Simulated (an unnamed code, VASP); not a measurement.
**Ge71P (amorphous Ge) in two plane-wave programs**

One calculation is typed for both programs; each brings its own data sets. How far apart do they land? Of the first pair: The structure shown is the start of the unnamed-code relaxation below; VASP solves that cell, so the two are compared at the walk's first step.

Program: the unnamed code. Level of theory: plane waves, with VASP 6.6.1 beside it; PBE. Results are calculated unless marked as measured.

## 1. The starting structure

The cell holds 72 atoms: 71 Ge and 1 P. Cell: a = 11.980 Å, b = 11.980 Å, c = 11.980 Å, α = 90.0°, β = 90.0°, γ = 90.0°. It derives from Ge (amorphous Ge). As first built, before any earlier steps moved the atoms or strained the cell (in the runner's words): 72 atoms (72 Ge) placed at random at 5.05 g/cm^3, melted at 3500 K for 10 ps at fixed volume with the Tersoff potential (Tersoff, Phys. Rev. B 39, 5566 (1989)). Quenched from 3500 K to 300 K at 20 K/ps and fixed volume, annealed at 800 K for 20 ps, held 5 ps, then minimised at fixed cell. Nearest the centre at fractional (0.109, 0.778, 0.168): P72 at 0.00 Å, Ge18 at 2.46 Å, Ge7 at 2.46 Å, Ge25 at 2.50 Å, Ge70 at 2.51 Å, Ge65 at 3.41 Å, Ge37 at 3.72 Å, Ge46 at 3.75 Å.

## 2. The unnamed code: relaxation, PBE

The unnamed code runs on its default PAW (the set named soft_2) files.

The two programs are compared at the cell with which this relaxation starts, whose forces are those of its first step.

File input.yaml:

```yaml
crystal:
  lattice:
    - [11.9803, 0.0, 0.0]
    - [0.0, 11.9803, 0.0]
    - [0.0, 0.0, 11.9803]
  atoms:
    - { symbol: Ge, position: [0.26192, 0.99282, 0.76495] }
    - { symbol: Ge, position: [0.37674, 0.57999, 0.3903] }
    - { symbol: Ge, position: [0.77582, 0.82576, 0.78435] }
    - { symbol: Ge, position: [0.37477, 0.32804, 0.85695] }
    - { symbol: Ge, position: [0.13398, 0.06089, 0.5089] }
    - { symbol: Ge, position: [0.21284, 0.61799, 0.64254] }
    - { symbol: Ge, position: [0.95574, 0.91474, 0.17532], spin: 0.6 }
    - { symbol: Ge, position: [0.06494, 0.42267, 0.54395] }
    - { symbol: Ge, position: [0.93858, 0.5592, 0.94666] }
    - { symbol: Ge, position: [0.00223, 0.98534, 0.95595] }
    - { symbol: Ge, position: [0.56308, 0.21322, 0.28791] }
    - { symbol: Ge, position: [0.62576, 0.96591, 0.72835] }
    - { symbol: Ge, position: [0.11105, 0.8547, 0.82892] }
    - { symbol: Ge, position: [0.67261, 0.07649, 0.5554] }
    - { symbol: Ge, position: [0.55168, 0.81444, 0.38896] }
    - { symbol: Ge, position: [0.24243, 0.91295, 0.42408] }
    - { symbol: Ge, position: [0.49782, 0.14906, 0.47467] }
    - { symbol: Ge, position: [0.23409, 0.68192, 0.03677], spin: 0.6 }
    - { symbol: Ge, position: [0.73943, 0.38139, 0.59662] }
    - { symbol: Ge, position: [0.41825, 0.40203, 0.04814] }
    - { symbol: Ge, position: [0.07088, 0.10067, 0.13898] }
    - { symbol: Ge, position: [0.24325, 0.31106, 0.30794] }
    - { symbol: Ge, position: [0.6489, 0.95702, 0.04783] }
    - { symbol: Ge, position: [0.67292, 0.61297, 0.01208] }
    - { symbol: Ge, position: [0.26885, 0.90173, 0.223], spin: 0.6 }
    - { symbol: Ge, position: [0.87766, 0.27985, 0.77929] }
    - { symbol: Ge, position: [0.37439, 0.71607, 0.73886] }
    - { symbol: Ge, position: [0.69486, 0.63388, 0.80368] }
    - { symbol: Ge, position: [0.66875, 0.39417, 0.2537] }
    - { symbol: Ge, position: [0.56007, 0.62773, 0.4829] }
    - { symbol: Ge, position: [0.68936, 0.06223, 0.21993] }
    - { symbol: Ge, position: [0.54224, 0.37744, 0.70979] }
    - { symbol: Ge, position: [0.53004, 0.59043, 0.6874] }
    - { symbol: Ge, position: [0.15877, 0.46931, 0.2062] }
    - { symbol: Ge, position: [0.87387, 0.36097, 0.24166] }
    - { symbol: Ge, position: [0.82415, 0.86726, 0.98605] }
    - { symbol: Ge, position: [0.89495, 0.86081, 0.37758] }
    - { symbol: Ge, position: [0.94302, 0.30056, 0.42683] }
    - { symbol: Ge, position: [0.72648, 0.51645, 0.42153] }
    - { symbol: Ge, position: [0.85282, 0.17661, 0.58083] }
    - { symbol: Ge, position: [0.34974, 0.56129, 0.16846] }
    - { symbol: Ge, position: [0.62096, 0.41555, 0.04954] }
    - { symbol: Ge, position: [0.43459, 0.76884, 0.22107] }
    - { symbol: Ge, position: [0.38672, 0.27892, 0.59552] }
    - { symbol: Ge, position: [0.0806, 0.32455, 0.72927] }
    - { symbol: Ge, position: [0.22366, 0.70776, 0.45086] }
    - { symbol: Ge, position: [0.9656, 0.21262, 0.97753] }
    - { symbol: Ge, position: [0.71191, 0.94579, 0.39095] }
    - { symbol: Ge, position: [0.21683, 0.17377, 0.67066] }
    - { symbol: P, position: [0.10922, 0.7785, 0.16805], spin: 0.6 }
    - { symbol: Ge, position: [0.85487, 0.50677, 0.74827] }
    - { symbol: Ge, position: [0.65217, 0.28036, 0.87629] }
    - { symbol: Ge, position: [0.96181, 0.82195, 0.68322] }
    - { symbol: Ge, position: [0.9813, 0.61685, 0.60753] }
    - { symbol: Ge, position: [0.95067, 0.97717, 0.54485] }
    - { symbol: Ge, position: [0.22274, 0.46562, 0.79598] }
    - { symbol: Ge, position: [0.42927, 0.95088, 0.47858] }
    - { symbol: Ge, position: [0.85416, 0.17485, 0.15482] }
    - { symbol: Ge, position: [0.11903, 0.63477, 0.87393] }
    - { symbol: Ge, position: [0.89721, 0.64845, 0.40855] }
    - { symbol: Ge, position: [0.09175, 0.17711, 0.34469] }
    - { symbol: Ge, position: [0.27087, 0.41722, 0.48391] }
    - { symbol: Ge, position: [0.00187, 0.40348, 0.07332] }
    - { symbol: Ge, position: [0.56871, 0.07988, 0.89628] }
    - { symbol: Ge, position: [0.28264, 0.0754, 0.10954] }
    - { symbol: Ge, position: [0.85117, 0.68398, 0.0938] }
    - { symbol: Ge, position: [0.54461, 0.77307, 0.04716] }
    - { symbol: Ge, position: [0.43153, 0.90372, 0.67415] }
    - { symbol: Ge, position: [0.38898, 0.24182, 0.17924] }
    - { symbol: Ge, position: [0.37595, 0.79362, 0.93595] }
    - { symbol: Ge, position: [0.08022, 0.63213, 0.3145], spin: 0.6 }
    - { symbol: Ge, position: [0.36999, 0.00927, 0.9344] }
magnetization:
  spin_polarized: true
kpoints:
  mp_grid: { grid: [1, 1, 1] }
hamiltonian:
  xc: pbe
scf:
  occupations: { method: fermi_dirac, width: 0.025 }
  lower_state_search: "off"
output:
  forces: true
  eigenvalues: true
relax:
  f_tol: 0.05
  max_steps: 90
```

On the command line:

```bash
$ dft run input.yaml --threads 4 --pin off --max-ram 15872MiB --backend cpu --events-out ev --progress --plain --runs-dir out
```

Numbers of over 12 decimals in the logs are rounded to 6 here.

Log:

```text
Engine: dft, aarch64-unknown-linux-gnu
Pseudopotentials: kind: paw
Pseudopotential: Ge, paw, valence charge 14, recommended cutoff 420 eV (normal), Ge.paw
Pseudopotential: P, paw, valence charge 5, recommended cutoff 420 eV (normal), P.paw
Functional definition: PBE
  parameter kappa = 0.804
  parameter beta = 0.066725
  exchange = pbe_x(kappa = kappa, mu = beta*pi^2/3)
  correlation = pbe_c(beta = beta)
Crystal: 72 atoms, lattice volume = 1719.504 Å³
Basis set: ecut = 420 eV, 33401 PW (Γ), exchange–correlation on 162×162×162 points (8 copies of the dense FFT grid, shifted against one another)
Bands: 602, of which v1, the nominal top of the filled ones, is band 500 counted from 1 (499 counted from 0)
Symmetry: 1 space group operations
Space group: P1 (ITA 1), of the structure as read, at distance tolerance 1.2e-4 Å
Magnetic group: BNS 1.1 (UNI 1), of the structure as read, at distance tolerance 1.2e-4 Å
k-points: 1
Non-local potential: Ge, projectors of the file, l = 0: 2, l = 1: 2, l = 2: 3, l = 3: 1
Non-local potential: P, projectors of the file, l = 0: 2, l = 1: 2, l = 2: 2
PAW form: soft (Blöchl's): semilocal exchange-correlation on the pseudo side does not see the compensation charge
PAW one-centre angular grid: Ge, 590 points (default); XC on 64 Gauss nodes
PAW one-centre angular grid: P, 110 points (default); XC on 64 Gauss nodes
Initial density: superposition of atomic densities (chi_scale 0.1, normalization cell)
Starting moments: Σ|m| = 3 μB on 5 of 72 sites
Initial wavefunctions: pseudopotential atomic-orbital guess
Functional: x = pbe(κ = 0.804, μ = 0.219515), c = pbe(β = 0.066725)
iter 1 solved again at ethr=1.51e-3 eV; its pass at ethr=3.10e-3 eV (dr2=1.51e1 eV) is discarded
SCF iter   1: F=—  HF=-305686.257168 eV  |F-HF|=—  |Δ(HF+E_count)|=         —  Δρ=1.95e-2 (↑1.92e-2 ↓1.95e-2)  dr2=1.51e1  dr2_m=2.85e0  M=0.118 μB ∫|m|=0.397 μB  β_m=0.30  ethr=1.51e-3  ⟨swp⟩=2.0  Hψ=5834  notcnv=0
preconditioner: auto → Kerker (q_TF=auto, 2.492 Å⁻¹)  [metal: Δε(μ)=0.012 eV  Ē_g=21.888 eV  σ=0.025 eV  W_gap=0.12  n_scr=460 (ndim 8)  ℏωp=28.3 eV  f_vac=0.040  D(μ)=19.85/eV (n_scr^D=80)]
spin=Collinear: Kerker preconditioning applied to the charge; magnetization (m = ρ↑ − ρ↓) channel mixes plain (no charge-response kernel on spin).
SCF iter   2: F=—  HF=-305685.831672 eV  |F-HF|=—  |Δ(HF+E_count)|=   4.25e-1  Δρ=1.48e-2 (↑1.44e-2 ↓1.48e-2)  dr2=1.03e1  dr2_m=1.42e0  M=0.098 μB ∫|m|=0.313 μB  β_m=0.30  ethr=1.51e-3  ⟨swp⟩=1.0  Hψ=1204  notcnv=0
SCF iter   3: F=—  HF=-305684.398613 eV  |F-HF|=—  |Δ(HF+E_count)|=    1.43e0  Δρ=7.19e-3 (↑7.02e-3 ↓7.19e-3)  dr2=9.00e-1  dr2_m=7.07e-1  M=0.086 μB ∫|m|=0.251 μB  β_m=0.30  ethr=1.03e-3  ⟨swp⟩=5.0  Hψ=1563  notcnv=0
SCF iter   4: F=—  HF=-305684.409518 eV  |F-HF|=—  |Δ(HF+E_count)|=   1.09e-2  Δρ=5.12e-3 (↑5.12e-3 ↓5.00e-3)  dr2=5.42e-1  dr2_m=3.49e-1  M=0.073 μB ∫|m|=0.202 μB  β_m=0.30  ethr=9.01e-5  ⟨swp⟩=3.0  Hψ=2409  notcnv=0
SCF iter   5: F=—  HF=-305684.498143 eV  |F-HF|=—  |Δ(HF+E_count)|=   8.86e-2  Δρ=3.51e-3 (↑3.51e-3 ↓3.35e-3)  dr2=1.31e-1  dr2_m=1.74e-1  M=0.063 μB ∫|m|=0.165 μB  β_m=0.30  ethr=5.43e-5  ⟨swp⟩=4.0  Hψ=2460  notcnv=0
SCF iter   6: F=—  HF=-305684.512159 eV  |F-HF|=—  |Δ(HF+E_count)|=   1.40e-2  Δρ=2.49e-3 (↑2.34e-3 ↓2.49e-3)  dr2=4.88e-2  dr2_m=8.64e-2  M=0.055 μB ∫|m|=0.135 μB  β_m=0.30  ethr=1.31e-5  ⟨swp⟩=2.0  Hψ=2420  notcnv=0  defer=170
SCF iter   7: F=—  HF=-305684.548960 eV  |F-HF|=—  |Δ(HF+E_count)|=   3.68e-2  Δρ=1.79e-3 (↑1.62e-3 ↓1.79e-3)  dr2=1.73e-2  dr2_m=4.30e-2  M=0.048 μB ∫|m|=0.112 μB  β_m=0.30  ethr=4.89e-6  ⟨swp⟩=2.0  Hψ=2068  notcnv=0  defer=170
Mixer restart at iter 7: flushing history
spin-set hold released at iteration 7 (site moments contracting): the magnetisation degrees of freedom join the quasi-Newton model from the next iteration; the mixer history was flushed
SCF iter   8: F=—  HF=-305684.549694 eV  |F-HF|=—  |Δ(HF+E_count)|=   7.34e-4  Δρ=1.24e-3 (↑1.17e-3 ↓1.24e-3)  dr2=1.30e-2  dr2_m=2.15e-2  M=0.043 μB ∫|m|=0.094 μB  β_m=0.60  ethr=1.73e-6  ⟨swp⟩=3.0  Hψ=2034  notcnv=0  defer=170
SCF iter   9: F=—  HF=-305684.557989 eV  |F-HF|=—  |Δ(HF+E_count)|=   8.29e-3  Δρ=1.84e-4 (↑1.63e-4 ↓1.84e-4)  dr2=5.56e-3  dr2_m=2.00e-4  M=0.027 μB ∫|m|=0.046 μB  β_m=0.60  ethr=1.30e-6  ⟨swp⟩=2.0  Hψ=1679  notcnv=0  defer=170
SCF iter  10: F=—  HF=-305684.559146 eV  |F-HF|=—  |Δ(HF+E_count)|=   1.16e-3  Δρ=9.13e-5 (↑9.08e-5 ↓9.13e-5)  dr2=3.45e-3  dr2_m=1.76e-5  M=0.021 μB ∫|m|=0.032 μB  β_m=0.80  ethr=5.56e-7  ⟨swp⟩=2.0  Hψ=2033  notcnv=0  defer=170
SCF iter  11: F=—  HF=-305684.560809 eV  |F-HF|=—  |Δ(HF+E_count)|=   1.66e-3  Δρ=3.56e-5 (↑3.51e-5 ↓3.56e-5)  dr2=2.43e-4  dr2_m=6.06e-6  M=0.003 μB ∫|m|=0.010 μB  β_m=0.90  ethr=3.45e-7  ⟨swp⟩=2.0  Hψ=1326  notcnv=0  defer=170
[...]
--- Relaxed structure (6 steps of the walk, 6 accepted, 0 SCFs on fresh bases) ---
  F+E_penalty+E_count = -305684.77635291 eV   max|allowed force component| = 4.763e-2 eV/Å
  atoms:
    - { symbol: Ge, position: [0.263042, 0.994619, 0.762189] }
    - { symbol: Ge, position: [0.382546, 0.573995, 0.393982] }
    - { symbol: Ge, position: [0.775747, 0.827802, 0.788059] }
    - { symbol: Ge, position: [0.367676, 0.332642, 0.855714] }
    - { symbol: Ge, position: [0.135027, 0.063883, 0.502064] }
    - { symbol: Ge, position: [0.207541, 0.623542, 0.648194] }
    - { symbol: Ge, position: [0.959900, 0.898389, 0.173295] }
    - { symbol: Ge, position: [0.067567, 0.426110, 0.540175] }
    - { symbol: Ge, position: [0.935541, 0.558787, 0.948889] }
    - { symbol: Ge, position: [-0.011984, 0.991074, 0.936038] }
    - { symbol: Ge, position: [0.561726, 0.213651, 0.288163] }
    - { symbol: Ge, position: [0.625274, 0.967226, 0.730082] }
    - { symbol: Ge, position: [0.111099, 0.861233, 0.829545] }
    - { symbol: Ge, position: [0.675521, 0.075697, 0.555391] }
    - { symbol: Ge, position: [0.552912, 0.812945, 0.389509] }
    - { symbol: Ge, position: [0.242162, 0.909554, 0.425849] }
    - { symbol: Ge, position: [0.500004, 0.146721, 0.475069] }
    - { symbol: Ge, position: [0.233839, 0.681283, 0.040297] }
    - { symbol: Ge, position: [0.738109, 0.382391, 0.599292] }
    - { symbol: Ge, position: [0.416541, 0.399058, 0.046853] }
    - { symbol: Ge, position: [0.059715, 0.087952, 0.137005] }
    - { symbol: Ge, position: [0.242376, 0.309322, 0.305120] }
    - { symbol: Ge, position: [0.649423, 0.957119, 0.050440] }
    - { symbol: Ge, position: [0.669172, 0.612312, 0.010734] }
[...]
- { symbol: P, position: [0.119145, 0.775659, 0.173942] }
[...]
- { symbol: Ge, position: [0.273269, 0.072913, 0.106640] }
    - { symbol: Ge, position: [0.846596, 0.677572, 0.101317] }
    - { symbol: Ge, position: [0.544113, 0.774195, 0.047638] }
    - { symbol: Ge, position: [0.431602, 0.903503, 0.673701] }
    - { symbol: Ge, position: [0.386984, 0.236651, 0.177164] }
    - { symbol: Ge, position: [0.374624, 0.798302, 0.938277] }
    - { symbol: Ge, position: [0.087998, 0.634004, 0.316312] }
    - { symbol: Ge, position: [0.368808, 0.013864, 0.932777] }
```

Elapsed: 8.9 min, on 4 threads of Arm Neoverse V1, shared host; peak memory 4.8 GiB.

## 3. VASP: single point, PBE, start cell, pair 1

The same cell, functional, mesh and smearing now go to VASP, with its own data sets.

Lines of VASP's logs that name or quote its potential files are left out.

File INCAR:

```
SYSTEM = Ge71P
PREC = Accurate
ENCUT = 410
EDIFF = 1E-06
NELM = 200
ISMEAR = -1
SIGMA = 0.025
LREAL = Auto
ALGO = Normal
GGA = PE
NBANDS = 584
ISPIN = 2
MAGMOM = -0 0 0 0 0 0 0 0 0 0 0 0 0 0 -0 -0 0 0 0 0 0 0 -0 0 0 0 0 0 0 0 0 0 0 0 0 -0 0 0 0 0 0 0 0 0 0 -0 -0 0 0 0 0 0 0 0 0 -0 0 0 0 0 0 0 0 0 -0 0 0 -0 0 0 0 0
LORBIT = 11
LWAVE = .FALSE.
LCHARG = .FALSE.
ISIF = 2
LASPH = .TRUE.
GGA_COMPAT = .FALSE.
NCORE = 2
```

File POSCAR:

```
Ge71P
1.0
   11.9803000000      0.0000000000      0.0000000000
    0.0000000000     11.9803000000      0.0000000000
    0.0000000000      0.0000000000     11.9803000000
Ge P
71 1
Direct
    0.2619216547      0.9928215487      0.7649474554
    0.3767434872      0.5799938232      0.3902990743
    0.7758236438      0.8257639625      0.7843459680
    0.3747735866      0.3280385299      0.8569484904
    0.1339782810      0.0608916304      0.5089021143
    0.2128410808      0.6179895328      0.6425381668
    0.9557440131      0.9147433704      0.1753211522
    0.0649399431      0.4226688814      0.5439513201
    0.9385825063      0.5592013556      0.9466624375
    0.0022286587      0.9853426041      0.9559526890
    0.5630827275      0.2132166974      0.2879059790
    0.6257606237      0.9659107034      0.7283540479
    0.1110489721      0.8547031377      0.8289191423
    0.6726125389      0.0764922414      0.5554034540
    0.5516806758      0.8144370341      0.3889635485
    0.2424313248      0.9129487575      0.4240795306
    0.4978172500      0.1490613758      0.4746709181
    0.2340926354      0.6819194845      0.0367686953
    0.7394305652      0.3813927865      0.5966211197
    0.4182532992      0.4020266604      0.0481373588
    0.0708830330      0.1006736058      0.1389781558
    0.2432493343      0.3110606579      0.3079388663
    0.6488986085      0.9570211097      0.0478285185
    0.6729213793      0.6129729639      0.0120781616
    0.2688496949      0.9017303406      0.2229994241
    0.8776574877      0.2798510889      0.7792876639
    0.3743896230      0.7160672103      0.7388629667
    0.6948573909      0.6338822901      0.8036777042
    0.6687478611      0.3941720992      0.2536998239
    0.5600694473      0.6277305243      0.4829010960
    0.6893566939      0.0622271562      0.2199277147
    0.5422401776      0.3774362912      0.7097902390
    0.5300368104      0.5904276187      0.6874034874
    0.1587689791      0.4693121207      0.2061968398
    0.8738679332      0.3609675885      0.2416633974
    0.8241529845      0.8672570804      0.9860521022
    0.8949525471      0.8608131683      0.3775781909
    0.9430231296      0.3005600861      0.4268340526
    0.7264759647      0.5164478352      0.4215336845
    0.8528167074      0.1766065958      0.5808285268
    0.3497408245      0.5612881147      0.1684598883
    0.6209610778      0.4155488594      0.0495396609
    0.4345884494      0.7688371744      0.2210712586
    0.3867181957      0.2789162208      0.5955193109
    0.0805989833      0.3245494687      0.7292722219
    0.2236588399      0.7077619091      0.4508568233
    0.9656018631      0.2126240578      0.9775297781
    0.7119103862      0.9457859987      0.3909501432
    0.2168309642      0.1737686035      0.6706593324
    0.8548700784      0.5067736200      0.7482700767
    0.6521706468      0.2803602581      0.8762885737
    0.9618123085      0.8219493669      0.6832216222
    0.9813026385      0.6168459888      0.6075306962
    0.9506690150      0.9771708555      0.5448528000
    0.2227406659      0.4656227306      0.7959817367
    0.4292713872      0.9508776909      0.4785773311
    0.8541605803      0.1748537182      0.1548208309
    0.1190287388      0.6347670759      0.8739263624
    0.8972062469      0.6484478686      0.4085540429
    0.0917506239      0.1771074180      0.3446908675
    0.2708696777      0.4172182667      0.4839110874
    0.0018697362      0.4034790448      0.0733203676
    0.5687086300      0.0798811382      0.8962797259
    0.2826389990      0.0753987797      0.1095381585
    0.8511723413      0.6839812025      0.0938039949
    0.5446107360      0.7730691218      0.0471607556
    0.4315334341      0.9037169353      0.6741483936
    0.3889802426      0.2418219911      0.1792359123
    0.3759505188      0.7936195254      0.9359531898
    0.0802233667      0.6321294125      0.3144996369
    0.3699907348      0.0092735574      0.9344006411
    0.1092209711      0.7785030425      0.1680508835
```

File KPOINTS:

```
Automatic mesh
0
Gamma
1 1 1
0 0 0
```

PAW data sets: Ge_d and P (PBE family, release 64).

On the command line:

```bash
$ mpirun -np 8 vasp_gam
```

Log:

```text
[banner, memory and clock lines left out]
running    8 mpi-ranks, on    1 nodes
[...]
LDA part: xc-table for (Slater+PW92), standard interpolation
 POSCAR, INCAR and KPOINTS ok, starting setup
[...]
entering main loop
       N       E                     dE             d eps       ncg     rms          rms(c)
DAV:   1     0.188198648397E+05    0.18820E+05   -0.35858E+05  2392   0.476E+03
DAV:   2     0.434413398221E+04   -0.14476E+05   -0.13965E+05  2336   0.107E+03
DAV:   3     0.544243478155E+03   -0.37999E+04   -0.36437E+04  2336   0.297E+02
DAV:   4    -0.232292257712E+03   -0.77654E+03   -0.71196E+03  2664   0.127E+02
[...]
DAV:  17    -0.311178981565E+03   -0.14575E-04   -0.12695E-04  2648   0.441E-02    0.486E-03
DAV:  18    -0.311178982791E+03   -0.12262E-05   -0.17322E-05  2160   0.303E-02    0.243E-03
DAV:  19    -0.311178983106E+03   -0.31426E-06   -0.41450E-06  1864   0.157E-02
   1 F= -.31117898E+03 E0= -.31116121E+03  d E =-.355376E-01  mag=    -0.0000
```

Hardware: 8 MPI ranks of Intel Xeon Platinum 8488C (Sapphire Rapids), shared host.

OUTCAR, selected parts (step 3):

```text
  FREE ENERGIE OF THE ION-ELECTRON SYSTEM (eV)
  ---------------------------------------------------
  free  energy   TOTEN  =      -311.1789831056 eV

  energy  without entropy=     -311.1434455517  energy(sigma->0) =     -311.16121433

 magnetization (x)
# of ion       s       p       d       tot
------------------------------------------
    1        0.000   0.000   0.000   0.000
    2       -0.000  -0.000   0.000  -0.000
    3        0.000   0.000   0.000   0.000
    4        0.000  -0.000   0.000  -0.000
    5        0.000  -0.000   0.000   0.000
    6       -0.000  -0.000   0.000   0.000
    7       -0.000   0.000   0.000   0.000
    8        0.000   0.000  -0.000   0.000
    9        0.000  -0.000  -0.000  -0.000
   10       -0.000  -0.000  -0.000  -0.000
   11       -0.000  -0.000  -0.000  -0.000
   12        0.000  -0.000  -0.000  -0.000
   13       -0.000  -0.000   0.000  -0.000
[...]
--------------------------------------------------
tot         -0.000  -0.000   0.000  -0.000
```

This run allows spin, but its moments start at zero, where symmetry between the spins tends to hold them. Its electron count is odd, so without a moment it is a metal by construction.

## 4. Differences

Known differences besides the potentials themselves: the cutoff is 420 eV in the unnamed code and 410 eV in VASP (PREC = Accurate, projectors in real space). Total energies have different zeros and are not compared.

Forces on 10 of the 72 atoms, those with the largest forces and the largest differences (eV/Å; atoms numbered as in POSCAR):

```
atom         unnamed x, y, z            VASP x, y, z
 Ge7    0.161, -0.327, 0.064    0.162, -0.331, 0.068
Ge10    0.040, 0.070, -0.306    0.041, 0.071, -0.312
Ge18    -0.259, 0.120, 0.272    -0.261, 0.120, 0.271
Ge25  -0.405, -0.481, -0.034  -0.408, -0.485, -0.030
Ge56  -0.029, -0.005, -0.026  -0.032, -0.011, -0.023
Ge59   -0.076, 0.201, -0.029   -0.073, 0.206, -0.034
Ge64   -0.107, 0.039, -0.200   -0.107, 0.038, -0.201
Ge70    0.146, 0.256, -0.273    0.145, 0.256, -0.274
Ge71    0.004, 0.036, -0.045   -0.004, 0.037, -0.047
 P72     0.428, 0.086, 0.203     0.432, 0.086, 0.202
```

The forces differ by 2.4 meV/Å r.m.s., which is 2.6 % of the r.m.s. force of 0.093 eV/Å (both taken over all components). Moments aren't recorded for both runs of this pair, so they may hold unlike magnetic states.

## 5. The unnamed code: relaxation, PBE

This run makes the geometry at which the two programs are then compared.

The structure compared here is the end of the unnamed-code relaxation.

This is the run of step 2 again, met here at its other cell.

[end of part 1 of 2]

[Lines on the potential files, build, host, timing and source positions are cut from VASP's logs without a mark.]

[Logs are printed without paths, hosts, clocks, repeated set-up lines and the standing remarks that a program may print on its own settings, such as how far it seeks lower states.]

[Hosts, paths, dates, database ids (printed as entryN), source tags and the programs' standing remarks are cut or masked in the printed files.]

[VASP runs that did not converge can be left out without a line of their own.]
